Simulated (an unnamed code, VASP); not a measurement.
# Cross-check of MoS2 between VASP and the unnamed code

One calculation is typed for both programs; each brings its own data sets. How far apart do they land? The structure shown comes from an earlier run, which isn't shown and may have moved the atoms alone.

Main program and level: unnamed code; plane waves, with VASP 6.6.1 beside it; PBEsol.

### 1. The structure

It takes space group P6_3/mmc (No. 194, hexagonal). The conventional cell has a = 3.144 Å, b = 3.144 Å, c = 12.611 Å, α = 90.00°, β = 90.00°, γ = 120.00°. Mo has 6 S at 2.39 Å nearest. Nearest to S lie 3 Mo at 2.39 Å. Farther neighbours and most contacts between anions are not listed.

### 2. The unnamed code: elastic constants, PBEsol

The unnamed code runs on its default PAW (the set named soft_2) files.

Elastic constants are differences of stresses under small strains, so they test the stress and the mesh.

File input.yaml:

```yaml
crystal:
  lattice:
    - [3.1440632419, 0.0, 0.0]
    - [-1.572031621, 2.7228386386, 0.0]
    - [0.0, 0.0, 12.6114842591]
  atoms:
    - { symbol: Mo, position: [0.3333333333, 0.6666666667, 0.25] }
    - { symbol: Mo, position: [0.6666666667, 0.3333333333, 0.75] }
    - { symbol: S, position: [0.3333333333, 0.6666666667, 0.6263163069] }
    - { symbol: S, position: [0.6666666667, 0.3333333333, 0.1263163069] }
    - { symbol: S, position: [0.3333333333, 0.6666666667, 0.8736836931] }
    - { symbol: S, position: [0.6666666667, 0.3333333333, 0.3736836931] }
kpoints:
  mp_grid: { grid: [9, 9, 2] }
hamiltonian:
  xc: pbesol
scf:
  occupations: { method: gaussian, width: 0.02 }
output:
  forces: true
  stress: true
  eigenvalues: true
basis:
  ecutwfc: 290.0
elastic:
  mode: relaxed_ion
  stencil: two_point
```

On the command line:

```
> dft run input.yaml --threads 4 --pin off --max-ram 16384MiB --backend cpu --events-out ev --progress --plain --runs-dir out
```

Numbers of over 12 decimals in the logs are rounded to 6 here.

The log of the run:

```text
Warning: basis.ecutwfc = 290 eV is below the records' recommended 420 eV, and the density's cutoff is lower with it unless basis.ecutrho_ratio is high enough to keep the records' density cutoff: compare with a run at a higher cutoff
Engine: dft, aarch64-unknown-linux-gnu
Pseudopotentials: kind: paw
Pseudopotential: Mo, paw, valence charge 14, recommended cutoff 420 eV (normal), Mo.paw
Pseudopotential: S, paw, valence charge 6, recommended cutoff 420 eV (normal), S.paw
Functional definition: PBEsol
  exchange = pbesol_x
  correlation = pbesol_c
Crystal: 6 atoms, lattice volume = 107.964 Å³
Basis set: ecut = 290 eV, 1241 PW (Γ), exchange–correlation on 36×36×144 points (8 copies of the dense FFT grid, shifted against one another)
Bands: 32, of which v1, the nominal top of the filled ones, is band 26 counted from 1 (25 counted from 0)
Symmetry: 24 space group operations
Space group: P63/mmc (ITA 194), of the structure as read, at distance tolerance 4.8e-5 Å
k-points: 24 of 162
Non-local potential: Mo, projectors of the file, l = 0: 3, l = 1: 2, l = 2: 2, l = 3: 1
Non-local potential: S, projectors of the file, l = 0: 2, l = 1: 2, l = 2: 2
PAW form: soft (Blöchl's): semilocal exchange-correlation on the pseudo side does not see the compensation charge
PAW frozen core: Mo, regenerated for the run's functional, and the local potential with it (the file was generated under x = pbe(κ = 0.804, μ = 0.219515), c = pbe(β = 0.066725))
PAW frozen core: S, regenerated for the run's functional, and the local potential with it (the file was generated under x = pbe(κ = 0.804, μ = 0.219515), c = pbe(β = 0.066725))
PAW one-centre angular grid: Mo, 590 points (default); XC on 64 Gauss nodes
PAW one-centre angular grid: S, 110 points (default); XC on 64 Gauss nodes
Initial density: superposition of atomic densities (neutral atoms: chi_scale 0, normalization atom), corrected by the library's trained network
Initial wavefunctions: pseudopotential atomic-orbital guess
Functional: x = pbesol(κ = 0.804, μ = 0.123457), c = pbesol(β = 0.046)
SCF iter   1: F=—  HF=-13340.054863 eV  |F-HF|=—  |Δ(HF+E_count)|=         —  Δρ=7.47e-3  dr2=3.63e-2  ethr=1.77e-3  ⟨swp⟩=6.7  Hψ=3325  notcnv=0
preconditioner: auto → Resta (q_TF=auto, 2.416 Å⁻¹)  ε∞=8.5  [insulator: Δε(μ)=1.069 eV  Ē_g=7.830 eV  σ=0.020 eV  W_gap=1.00  n_scr=26 (ndim 8)  ℏωp=21.4 eV  f_vac=0.021  D(μ)=0.00/eV (n_scr^D=0)  ε∞_Penn≈8.5]
SCF iter   2: F=—  HF=-13340.055168 eV  |F-HF|=—  |Δ(HF+E_count)|=   3.06e-4  Δρ=3.93e-3  dr2=7.08e-3  ethr=6.98e-5  ⟨swp⟩=2.5  Hψ=1468  notcnv=0  defer=35
SCF iter   3: F=—  HF=-13340.056917 eV  |F-HF|=—  |Δ(HF+E_count)|=   1.75e-3  Δρ=1.42e-3  dr2=2.90e-3  ethr=1.36e-5  ⟨swp⟩=2.0  Hψ=1458  notcnv=0  defer=35
SCF iter   4: F=—  HF=-13340.056779 eV  |F-HF|=—  |Δ(HF+E_count)|=   1.39e-4  Δρ=2.92e-4  dr2=1.17e-4  ethr=5.57e-6  ⟨swp⟩=2.0  Hψ=980  notcnv=0  defer=35
SCF iter   5: F=—  HF=-13340.056799 eV  |F-HF|=—  |Δ(HF+E_count)|=   2.02e-5  Δρ=5.94e-5  dr2=4.98e-6  ethr=2.26e-7  ⟨swp⟩=2.0  Hψ=1073  notcnv=0  defer=35
SCF iter   6: F=—  HF=-13340.056470 eV  |F-HF|=—  |Δ(HF+E_count)|=   3.29e-4  Δρ=2.12e-5  dr2=1.22e-6  ethr=9.57e-9  ⟨swp⟩=2.0  Hψ=1132  notcnv=0  defer=35
SCF iter   7: F=—  HF=-13340.056471 eV  |F-HF|=—  |Δ(HF+E_count)|=   7.83e-7  Δρ=5.13e-6  dr2=5.99e-8  ethr=2.35e-9  ⟨swp⟩=2.0  Hψ=1074  notcnv=0  defer=35
SCF iter   8: F=—  HF=-13340.056471 eV  |F-HF|=—  |Δ(HF+E_count)|=   4.19e-8  Δρ=1.29e-6  dr2=2.01e-9  ethr=1.15e-10  ⟨swp⟩=2.0  Hψ=1099  notcnv=0  defer=35
SCF iter   9: F=—  HF=-13340.056471 eV  |F-HF|=—  |Δ(HF+E_count)|=   2.35e-9  Δρ=2.22e-7  dr2=5.22e-11  ethr=3.86e-12  ⟨swp⟩=2.0  Hψ=1147  notcnv=0  defer=35
SCF iter  10: F=—  HF=-13340.056471 eV  |F-HF|=—  |Δ(HF+E_count)|=  5.64e-11  Δρ=3.23e-8  dr2=1.19e-12  ethr=1.00e-13 (applied; sched 1.00e-12)  ⟨swp⟩=2.0  Hψ=1130  notcnv=0  defer=35
[...]
SCF 1 converged in 11 iterations: F = -13340.056471 eV  dr2 = 4.60e-14
  greatest PAW one-centre occupation: 0.999 electrons in one spin orbital (limit 2), on the Mo atom at site 1 (counted from 0), in its partial waves of l = 0
relax step   1: F+E_penalty+E_count = -13340.05647093 eV  Δ(F+E_penalty+E_count) = +0.000e0 eV  max|allowed force component| = 5.582e-4 eV/Å  Δτ_max = 0.0000 Å  (11 SCF iters, accepted)
Initial density: handed on by an earlier stage of this run
Initial wavefunctions: pseudopotential atomic-orbital guess (no wavefunctions were taken with the density)
[...]
SCF 32 converged in 8 iterations: F = -13340.055986 eV  dr2 = 2.36e-14
relax step   6: F+E_penalty+E_count = -13340.05598639 eV  Δ(F+E_penalty+E_count) = -1.106e-9 eV  max|allowed force component| = 3.825e-6 eV/Å  Δτ_max = 0.0000 Å  (8 SCF iters, accepted)
[...]
SCF iter   1: F=—  HF=-13340.056321 eV  |F-HF|=—  |Δ(HF+E_count)|=         —  Δρ=3.99e-6  dr2=8.95e-9  ethr=1.57e-11  ⟨swp⟩=2.7  Hψ=7608  notcnv=0
SCF iter   2: F=—  HF=-13340.055986 eV  |F-HF|=—  |Δ(HF+E_count)|=   3.35e-4  Δρ=2.04e-6  dr2=3.79e-9  ethr=1.57e-11  ⟨swp⟩=3.0  Hψ=3616  notcnv=0
SCF iter   3: F=—  HF=-13340.055986 eV  |F-HF|=—  |Δ(HF+E_count)|=  5.02e-10  Δρ=1.30e-6  dr2=9.80e-10  ethr=7.30e-12  ⟨swp⟩=1.4  Hψ=1639  notcnv=0
SCF iter   4: F=—  HF=-13340.055986 eV  |F-HF|=—  |Δ(HF+E_count)|=  1.15e-10  Δρ=9.74e-7  dr2=5.51e-10  ethr=1.88e-12  ⟨swp⟩=1.0  Hψ=1600  notcnv=0
SCF iter   5: F=—  HF=-13340.055986 eV  |F-HF|=—  |Δ(HF+E_count)|=  8.73e-11  Δρ=5.56e-7  dr2=1.67e-10  ethr=1.06e-12  ⟨swp⟩=1.0  Hψ=1600  notcnv=0
SCF iter   6: F=—  HF=-13340.055986 eV  |F-HF|=—  |Δ(HF+E_count)|=  2.00e-11  Δρ=4.23e-7  dr2=1.01e-10  ethr=3.21e-13 (applied; sched 1.00e-12)  ⟨swp⟩=1.0  Hψ=1600  notcnv=0
SCF iter   7: F=—  HF=-13340.055986 eV  |F-HF|=—  |Δ(HF+E_count)|=  3.64e-12  Δρ=3.92e-7  dr2=8.54e-11  ethr=1.95e-13 (applied; sched 1.00e-12)  ⟨swp⟩=1.0  Hψ=1600  notcnv=0
SCF iter   8: F=—  HF=-13340.055986 eV  |F-HF|=—  |Δ(HF+E_count)|=  1.27e-11  Δρ=1.33e-7  dr2=1.08e-11  ethr=1.64e-13 (applied; sched 1.00e-12)  ⟨swp⟩=1.3  Hψ=1872  notcnv=0
SCF iter   9: F=—  HF=-13340.055986 eV  |F-HF|=—  |Δ(HF+E_count)|=  3.64e-12  Δρ=1.40e-7  dr2=1.13e-11  ethr=2.07e-14 (applied; sched 1.00e-12)  ⟨swp⟩=1.0  Hψ=1600  notcnv=0
SCF iter  10: F=-13340.055986 eV  HF=-13340.055986 eV  |F-HF|=5.46e-12  |Δ(HF+E_count)|=  7.28e-12  Δρ=4.26e-9  dr2=1.97e-14  ethr=1.00e-12  ⟨swp⟩=4.0  Hψ=6605  notcnv=0
SCF 33 converged in 10 iterations: F = -13340.055986 eV  dr2 = 1.97e-14
SCF converged after 10 iterations
Free energy (F): -13340.056471 eV
Harris-Foulkes:  -13340.056471 eV  (|F-HF|=1.82e-12)
Internal energy: -13340.056471 eV  (E = F + TS)
E sigma→0 (E₀):  -13340.056471 eV
Fermi energy:    11.111645 eV
--- Per-component energies (eV) ---
  E_band       = -324.674969
  E_kinetic    = 1313.090393
  E_local      = -4144.127588  (includes V_loc(G=0)·N_el)
  E_nonlocal   = 402.257716
  E_hartree    = 1611.441586
  E_xc         = -751.534910
  E_vxc        = -809.410849  (∫ρ·V_xc dr)
  E_paw        = -8623.694124  (= ΣΔE_a)
  E_vpaw       = -309.368127  (= ΣTr[D̂ρ^β])
  E_aug_tail   = 0.000315  (compensation charges beyond the density's cutoff)
  E_ewald      = -3148.156254
  E_core_change = 0.666396  (= ΣΔE_core)
  E_smearing   = -0.000000  (= −TS)
  E_closure    = 0.000000  (closes the sum)
  Σ components = -13340.056471   (vs F -13340.056471, Δ=0.00e0)
--- Forces (eV/Å), atoms counted from 1 ---
  atom   1  Mo     0.00000000     0.00000000     0.00000000
  atom   2  Mo    -0.00000000    -0.00000000     0.00000000
  atom   3  S     -0.00000000     0.00000000     0.00000002
  atom   4  S      0.00000000    -0.00000000     0.00000002
  atom   5  S      0.00000000     0.00000000    -0.00000002
  atom   6  S     -0.00000000    -0.00000000    -0.00000002
  max |Σ_I F_I| component: 9.25e-18 eV/Å
--- Stress (GPa, compression-positive) ---
       -0.014543       0.000000       0.000000
        0.000000      -0.014543       0.000000
        0.000000       0.000000       0.029567
  P = ⅓ Tr σ = 0.0002 GPa (0.002 kbar)
--- Band table (eV; the first three rows and the last of 24) ---
  k-point 0: bands = [... 22 lower, 8.5411, 9.2619, 9.4675, 10.5750, 12.8612, 12.8612, 12.8800, 12.8800, ... 2 higher]
  k-point 1: bands = [... 22 lower, 8.5269, 8.5269, 10.2845, 10.2845, 12.8651, 12.8651, 12.8651, 12.8651, ... 2 higher]
  k-point 2: bands = [... 22 lower, 8.6552, 9.4787, 9.5350, 10.2668, 12.6068, 12.6455, 12.7442, 12.8517, ... 2 higher]
  k-point 23: bands = [... 22 lower, 7.7894, 7.7894, 9.9773, 9.9773, 11.7879, 11.7879, 12.9749, 12.9749, ... 2 higher]
--- Elastic constants: 3 strain directions × 2 members + reference (group order 24) ---
  dense FFT box of the reference and of every strained cell: 18×18×72
  strains applied: 11, 33, 23; error gains: componentwise 1.00 (the most a stress slope's error grows in a printed constant), spectral 1.41 (1 for all six strains in a standard setting)
  reference relaxed by the batch: 3 steps; max|allowed force component| 5.58e-4 eV/Å at the deck's positions, 3.29e-8 at the last accepted step, 1.72e-8 by the solve of record
  largest displacement 2.9e-5 Å; the constants are those of the deck's cell at these positions:
  atoms:
    - { symbol: Mo, position: [0.333333, 0.666667, 0.250000] }
    - { symbol: Mo, position: [0.666667, 0.333333, 0.75] }
    - { symbol: S, position: [0.333333, 0.666667, 0.626319] }
    - { symbol: S, position: [0.666667, 0.333333, 0.126319] }
    - { symbol: S, position: [0.333333, 0.666667, 0.873681] }
    - { symbol: S, position: [0.666667, 0.333333, 0.373681] }
  C = ∂σ_k/∂η_j (tension-positive GPa; Voigt order 11 22 33 23 13 12):
       221.525     52.865      5.223      0.000      0.000     -0.000
        52.865    221.525      5.223      0.000      0.000     -0.000
         4.682      4.682     21.596      0.000      0.000     -0.000
         0.000      0.000      0.000     10.397     -0.000      0.000
         0.000      0.000      0.000     -0.000     10.397      0.000
        -0.000      0.000      0.000      0.000      0.000     84.330
  reference stress σ⁰ (GPa):      0.015      0.015     -0.030     -0.000     -0.000     -0.000
  C* (energy form; C + prestress term) asymmetry max|C*_kj − C*_jk| = 5.850e-1 GPa — a small one proves nothing (zero by symmetry where the batch's group is 432, −43m or m−3m); a large one is finite-difference/SCF noise where every solve meets its electron count
  moduli (Voigt/Reuss/Hill, GPa): K = 65.58/19.74/42.66   G = 47.82/17.67/32.74   E = 78.21   ν = 0.194
  mechanically stable: yes (min eigenvalue of sym C = 10.40 GPa)
  strain η (Voigt 11):  stress-route row diagonal C_11 = 221.53 GPa, energy-path curvature d²(F+E_count+ΔE)/dδ²/Ω₀ = 217.60 GPa
         δ    σ_11 (GPa)             F (eV)   n_scf  n_hpsi   n_pw
    -2.000e-3      -0.4359      -13340.0563666      10   29940   1244   relax 4 steps, max|allowed force component| 3.24e-6 eV/Å
     2.000e-3       0.4502      -13340.0567192      10   29794   1260   relax 3 steps, max|allowed force component| 4.90e-6 eV/Å
  strain η (Voigt 33):  stress-route row diagonal C_33 = 21.60 GPa, energy-path curvature d²(F+E_count+ΔE)/dδ²/Ω₀ = 12.61 GPa
         δ    σ_33 (GPa)             F (eV)   n_scf  n_hpsi   n_pw
    -2.000e-3      -0.0731      -13340.0551668      10   14264   1241   relax 3 steps, max|allowed force component| 1.08e-6 eV/Å
     2.000e-3       0.0133      -13340.0559998      10   14300   1260   relax 3 steps, max|allowed force component| 1.20e-6 eV/Å
  strain η (Voigt 23):  stress-route row diagonal C_44 = 10.40 GPa, energy-path curvature d²(F+E_count+ΔE)/dδ²/Ω₀ = 9.85 GPa
         δ    σ_23 (GPa)             F (eV)   n_scf  n_hpsi   n_pw
    -2.000e-3      -0.0208      -13340.0559864      10   30145   1252   relax 4 steps, max|allowed force component| 3.83e-6 eV/Å
     2.000e-3       0.0208      -13340.0559864      10   30178   1252   relax 6 steps, max|allowed force component| 3.83e-6 eV/Å
```

It took 44 s on 4 threads of Arm Neoverse V1, shared host; peak memory 0.44 GiB.

[end of part 1 of 2]

[Lines on the potential files, build, host, timing and source positions are cut from VASP's logs without a mark.]

[Logs are printed without paths, hosts, clocks, repeated set-up lines and the standing remarks that a program may print on its own settings, such as how far it seeks lower states.]

[Hosts, paths, dates, database ids (printed as entryN), source tags and the programs' standing remarks are cut or masked in the printed files.]

[VASP runs that did not converge can be left out without a line of their own.]
